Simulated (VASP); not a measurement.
# Tl2SiF6 (Fm-3m) in VASP: single point with LDA

Aim: the single point of Tl2SiF6 with LDA.

Everything below comes from runs of VASP 6.6.1. Logs are shortened: lines on timing, memory, paths and dates and some standing lists are left out, and cuts for length are marked.

### Step 1. The cell of the first run

It takes space group Fm-3m (No. 225, cubic). Conventional cell: a = 8.186 Å, b = 8.186 Å, c = 8.186 Å, α = 90.00°, β = 90.00°, γ = 90.00°. Within 3.8 Å of Tl (site symmetry -43m) lie 12 F at 2.92 Å and 4 Si at 3.54 Å. Within 2.2 Å of Si (site symmetry m-3m) lie 6 F at 1.69 Å. Within 2.2 Å of F (site symmetry 4mm) lie 1 Si at 1.69 Å.

### Step 2. Single point, LDA

INCAR reads:

```
SYSTEM = Tl2SiF6
ALGO = Normal
EDIFF = 1E-6
ENCUT = 520
ISIF = 2
ISMEAR = 0
LASPH = .TRUE.
LCHARG = .FALSE.
LREAL = .FALSE.
LWAVE = .FALSE.
NBANDS = 46
NELM = 60
PREC = Accurate
SIGMA = 0.02
```

KPOINTS reads:

```
k-points
0
G
  4 4 4
  0 0 0
```

POSCAR reads:

```
Tl2SiF6
1.0
    0.0000000000      4.0929462187      4.0929462187
    4.0929462187      0.0000000000      4.0929462187
    4.0929462187      4.0929462187      0.0000000000
Tl Si F
2 1 6
Direct
    0.2500000000      0.2500000000      0.2500000000
    0.7500000000      0.7500000000      0.7500000000
    0.0000000000      0.0000000000      0.0000000000
    0.7933730373      0.7933730373      0.2066269627
    0.7933730373      0.2066269627      0.7933730373
    0.2066269627      0.7933730373      0.2066269627
    0.2066269627      0.2066269627      0.7933730373
    0.2066269627      0.7933730373      0.7933730373
    0.7933730373      0.2066269627      0.2066269627
```

Potentials or basis: VASP PAW LDA potentials, release 64 (Tl_d, Si, F).

Run with:

```sh
cat potpaw_LDA.64/Tl_d/POTCAR potpaw_LDA.64/Si/POTCAR potpaw_LDA.64/F/POTCAR > POTCAR
mpirun -np 1 vasp_std > vasp.out
```

OUTCAR:

```text
SYSTEM = Tl2SiF6
   EDIFF = 1E-6
   ENCUT = 520
   ISIF = 2
   ISMEAR = 0
   LASPH = .TRUE.
   LREAL = .FALSE.
   NELM = 60
   PREC = Accurate

 ion  position               nearest neighbor table
   1  0.250  0.250  0.250-   4 2.92   5 2.92   9 2.92   4 2.92   6 2.92   8 2.92   5 2.92   7 2.92
                             8 2.92   6 2.92   7 2.92   9 2.92   3 3.54   3 3.54   3 3.54   3 3.54
   2  0.750  0.750  0.750-   4 2.92   5 2.92   8 2.92   4 2.92   6 2.92   9 2.92   5 2.92   7 2.92
                             9 2.92   6 2.92   7 2.92   8 2.92   3 3.54   3 3.54   3 3.54   3 3.54
   3  0.000  0.000  0.000-   4 1.69   5 1.69   6 1.69   7 1.69   8 1.69   9 1.69   2 3.54   2 3.54
                             1 3.54   2 3.54   2 3.54   1 3.54   1 3.54   1 3.54
   4  0.793  0.793  0.207-   3 1.69   2 2.92   2 2.92   1 2.92   1 2.92
   5  0.793  0.207  0.793-   3 1.69   2 2.92   2 2.92   1 2.92   1 2.92
   6  0.207  0.793  0.207-   3 1.69   2 2.92   1 2.92   2 2.92   1 2.92
   7  0.207  0.207  0.793-   3 1.69   2 2.92   1 2.92   2 2.92   1 2.92
   8  0.207  0.793  0.793-   3 1.69   2 2.92   2 2.92   1 2.92   1 2.92
   9  0.793  0.207  0.207-   3 1.69   2 2.92   1 2.92   2 2.92   1 2.92

  LATTYP: Found a face centered cubic cell.
 ALAT       =     8.1858924374

  Lattice vectors:

 A1 = (   0.0000000000,   4.0929462187,   4.0929462187)
 A2 = (   4.0929462187,   0.0000000000,   4.0929462187)
 A3 = (   4.0929462187,   4.0929462187,   0.0000000000)

Analysis of symmetry for initial positions (statically):
=====================================================================
 Subroutine PRICEL returns:
 Original cell was already a primitive cell.

 Routine SETGRP: Setting up the symmetry group for a
 face centered cubic supercell.

 Subroutine GETGRP returns: Found 48 space group operations
 (whereof 48 operations were pure point group operations)
 out of a pool of 48 trial point group operations.

The static configuration has the point symmetry O_h .

Analysis of symmetry for dynamics (positions and initial velocities):
=====================================================================
 Subroutine PRICEL returns:
 Original cell was already a primitive cell.

 Routine SETGRP: Setting up the symmetry group for a
 face centered cubic supercell.

 Subroutine GETGRP returns: Found 48 space group operations
 (whereof 48 operations were pure point group operations)
 out of a pool of 48 trial point group operations.

The dynamic configuration has the point symmetry O_h .

 Subroutine INISYM returns: Found 48 space group operations
 (whereof 48 operations are pure point group operations),
 and found     1 'primitive' translations

----------------------------------------------------------------------------------------

                                     Primitive cell

  volume of cell :     137.1318

  direct lattice vectors                    reciprocal lattice vectors
     0.000000000  4.092946219  4.092946219    -0.122161390  0.122161390  0.122161390
     4.092946219  0.000000000  4.092946219     0.122161390 -0.122161390  0.122161390
     4.092946219  4.092946219  0.000000000     0.122161390  0.122161390 -0.122161390

  length of vectors
     5.788300053  5.788300053  5.788300053     0.211589735  0.211589735  0.211589735

  position of ions in fractional coordinates (direct lattice)
     0.250000000  0.250000000  0.250000000
     0.750000000  0.750000000  0.750000000
     0.000000000  0.000000000  0.000000000
     0.793373037  0.793373037  0.206626963
     0.793373037  0.206626963  0.793373037
     0.206626963  0.793373037  0.206626963
     0.206626963  0.206626963  0.793373037
     0.206626963  0.793373037  0.793373037
     0.793373037  0.206626963  0.206626963

  ion indices of the primitive-cell ions
   primitive index   ion index
                 1           1
                 2           2
                 3           3
                 4           4
                 5           5
                 6           6
                 7           7
                 8           8
                 9           9

----------------------------------------------------------------------------------------

 KPOINTS: k-points

Automatic generation of k-mesh.
 Grid dimensions read from file:
 generate k-points for:    4    4    4

 Generating k-lattice:

  Cartesian coordinates                     Fractional coordinates (reciprocal lattice)
    -0.030540348  0.030540348  0.030540348     0.250000000  0.000000000  0.000000000
     0.030540348 -0.030540348  0.030540348     0.000000000  0.250000000  0.000000000
     0.030540348  0.030540348 -0.030540348     0.000000000  0.000000000  0.250000000

  Length of vectors
     0.052897434  0.052897434  0.052897434

  Shift w.r.t. Gamma in fractional coordinates (k-lattice)
     0.000000000  0.000000000  0.000000000

 Subroutine IBZKPT returns following result:
 ===========================================

 Found      8 irreducible k-points:

 Following reciprocal coordinates:
            Coordinates               Weight
  0.000000  0.000000  0.000000      1.000000
  0.250000  0.000000  0.000000      8.000000
  0.500000  0.000000  0.000000      4.000000
  0.250000  0.250000  0.000000      6.000000
  0.500000  0.250000  0.000000     24.000000
 -0.250000  0.250000  0.000000     12.000000
  0.500000  0.500000  0.000000      3.000000
 -0.250000  0.500000  0.250000      6.000000
   k-points           NKPTS =      8   k-points in BZ     NKDIM =      8   number of bands    NBANDS=     46
   number of dos      NEDOS =    301   number of ions     NIONS =      9
   total plane-waves  NPLWV = 110592
   dimension x,y,z NGX =    48 NGY =   48 NGZ =   48
   dimension x,y,z NGXF=    96 NGYF=   96 NGZF=   96
   ions per type =               2   1   6
   NGX,Y,Z   is equivalent  to a cutoff of  13.79, 13.79, 13.79 a.u.
   NGXF,Y,Z  is equivalent  to a cutoff of  27.57, 27.57, 27.57 a.u.
 SYSTEM =  Tl2SiF6
   PREC   = accura    normal or accurate (medium, high low for compatibility)
   ISTART =      0    job   : 0-new  1-cont  2-samecut
   ICHARG =      2    charge: 1-file 2-atom 10-const
   ISPIN  =      1    spin polarized calculation?
   LNONCOLLINEAR =      F non collinear calculations
   LSORBIT =      F    spin-orbit coupling
   LASPH  =      T    aspherical Exc in radial PAW
   ENCUT  =  520.0 eV  38.22 Ry    6.18 a.u.  10.76 10.76 10.76*2*pi/ulx,y,z
   NELM   =     60;   NELMIN=  2; NELMDL= -5     # of ELM steps
   EDIFF  = 0.1E-05   stopping-criterion for ELM
   LREAL  =      F    real-space projection
   EDIFFG = 0.1E-04   stopping-criterion for IOM
   NSW    =      0    number of steps for IOM
   IBRION =     -1    ionic relax: 0-MD 1-quasi-New 2-CG
   NFREE  =      0    steps in history (QN), initial steepest desc. (CG)
   ISIF   =      2    stress and relaxation
   ISYM   =      2    0-nonsym 1-usesym 2-fastsym
   POTIM  = 0.5000    time-step for ionic-motion
   TEBEG  =    0.0;   TEEND  =   0.0 temperature during run
   PSTRESS=    0.0 pullay stress
   NELECT =      72.0000    total number of electrons
   NUPDOWN=      -1.0000    fix difference up-down
   EMIN   =  10.00;   EMAX   =-10.00  energy-range for DOS
   EFERMI =   0.00;   METHOD = LEGACY
   ISMEAR =     0;   SIGMA  =   0.02  broadening in eV -4-tet -1-fermi 0-gaus
   EFERMI_NEDOS =   21; number of points for ismear=-14 and -15
   IALGO  =     38    algorithm
   IMIX   =      4    mixing-type and parameters
     AMIX     =   0.40;   BMIX     =  1.00
     AMIX_MAG =   1.60;   BMIX_MAG =  1.00
  volume/ion in A,a.u.               =      15.24       102.82
  Fermi-wavevector in a.u.,A,eV,Ry     =   1.320706  2.495773 23.732173  1.744265
  Thomas-Fermi vector in A             =   2.450513
   LORBIT       =      0    0 simple, 1 ext, 2 COOP (PROOUT), +10 PAW based schemes
   GGA     = CA    functional components
   LHFCALC =     F    Hartree Fock is set to
   AEXX    =    0.0000 exact exchange contribution
   IVDW    =     0    specifies the selected vdW correction
   LEPSILON=     F    determine dielectric tensor
   LRPA    =     F    only Hartree local field effects (RPA)
 non-spin polarized calculation
 Gauss-broadening in eV      SIGMA  =   0.02
  energy-cutoff  :      520.00
  volume of cell :      137.13
 maximum number of plane-waves:      3709
 NGX is ok and might be reduce to    48
   NGX = 21   NGY = 21   NGZ = 21

 number of electron      71.9999990 magnetization

 Free energy of the ion-electron system (eV)
  ---------------------------------------------------
  ext. energy  EPLUGINS =         0.00000000
  ---------------------------------------------------
  free energy    TOTEN  =       -49.49501231 eV

  energy without entropy =      -49.49501231  energy(sigma->0) =      -49.49501231

 E-fermi :   1.0419     XC(G=0): -10.0840

 val. band max:        0.8473162851   @ k =   0.5000   0.5000   0.0000
 cond. band min:       5.3819453764   @ k =   0.5000   0.5000   0.0000
 fundamental gap:      4.5346290913
 Fermi energy:         1.0418984506

 k-point     1 :       0.0000    0.0000    0.0000
  band No.  band energies     occupation
      1     -22.3009      2.00000
      2     -20.8952      2.00000
      3     -20.8952      2.00000
      4     -20.8952      2.00000
      5     -20.3006      2.00000
      6     -20.3006      2.00000
[... 38 lines left out ...]
     45      12.6637      0.00000
     46      12.6637      0.00000

 k-point     2 :       0.2500    0.0000    0.0000
  band No.  band energies     occupation
      1     -22.2839      2.00000
      2     -20.9152      2.00000
      3     -20.8895      2.00000
      4     -20.8895      2.00000
      5     -20.3068      2.00000
      6     -20.3068      2.00000
[... 286 lines left out ...]
 k-point     8 :      -0.2500    0.5000    0.2500
  band No.  band energies     occupation
      1     -22.2551      2.00000
      2     -20.9050      2.00000
      3     -20.9050      2.00000
      4     -20.8999      2.00000
      5     -20.3284      2.00000
      6     -20.3053      2.00000
[... 38 lines left out ...]
     45      14.3769      0.00000
     46      14.3779      0.00000

------------------------ aborting loop because EDIFF is reached ----------------------------------------

  FORCE on cell =-STRESS in cart. coord.  units (eV):
  Direction    XX          YY          ZZ          XY          YZ          ZX
  --------------------------------------------------------------------------------------
  -------------------------------------------------------------------------------------
  Total        0.3997872      0.3997872      0.3997872      0.0000000      0.0000000      0.0000000
  in kB        4.6709089      4.6709089      4.6709089      0.0000000      0.0000000      0.0000000
  external PRESSURE =       4.6709089 kB  Pullay stress =       0.0000000 kB

 VOLUME and BASIS-vectors are now :
 -----------------------------------------------------------------------------
  energy-cutoff  :      520.00
  volume of cell :      137.13
      direct lattice vectors                 reciprocal lattice vectors
     0.000000000  4.092946219  4.092946219    -0.122161390  0.122161390  0.122161390
     4.092946219  0.000000000  4.092946219     0.122161390 -0.122161390  0.122161390
     4.092946219  4.092946219  0.000000000     0.122161390  0.122161390 -0.122161390

 POSITION                                       TOTAL-FORCE (eV/Angst)
 -----------------------------------------------------------------------------------
      2.04647      2.04647      2.04647         0.000000      0.000000      0.000000
      6.13942      6.13942      6.13942         0.000000      0.000000      0.000000
      0.00000      0.00000      0.00000         0.000000      0.000000      0.000000
      4.09295      4.09295      6.49447         0.000000      0.000000     -0.167917
      4.09295      6.49447      4.09295         0.000000     -0.167917      0.000000
      4.09295      1.69143      4.09295         0.000000      0.167917      0.000000
      4.09295      4.09295      1.69143         0.000000      0.000000      0.167917
      6.49447      4.09295      4.09295        -0.167917      0.000000      0.000000
      1.69143      4.09295      4.09295         0.167917      0.000000      0.000000
 -----------------------------------------------------------------------------------
    total drift:                               -0.000000     -0.000000      0.000000

  FREE ENERGIE OF THE ION-ELECTRON SYSTEM (eV)
  ---------------------------------------------------
  free  energy   TOTEN  =       -49.4950123093 eV

  energy  without entropy=      -49.4950123093  energy(sigma->0) =      -49.49501231
```

Wall time 36 s (1 thread of Intel Xeon 6975P-C (Granite Rapids), shared host); peak memory 0.27 GiB.

What came out:

```yaml
Free_energy: -49.4950 eV
Pressure: 0.5 GPa
Largest_force: 0.168 eV/Å
Band_gap_on_the_k_mesh: 4.53 eV, direct
```

Forces in eV/Å, atoms in the order of the input:
```
Tl   0.000  0.000  0.000
Tl   0.000  0.000  0.000
Si   0.000  0.000  0.000
F    0.000  0.000 -0.168
F    0.000 -0.168  0.000
F    0.000  0.168  0.000
F    0.000  0.000  0.168
F   -0.168  0.000  0.000
F    0.168  0.000  0.000
```

Caveat: spin-orbit coupling is left out, which moves the levels of the heavy elements. A k mesh can miss the band edges.
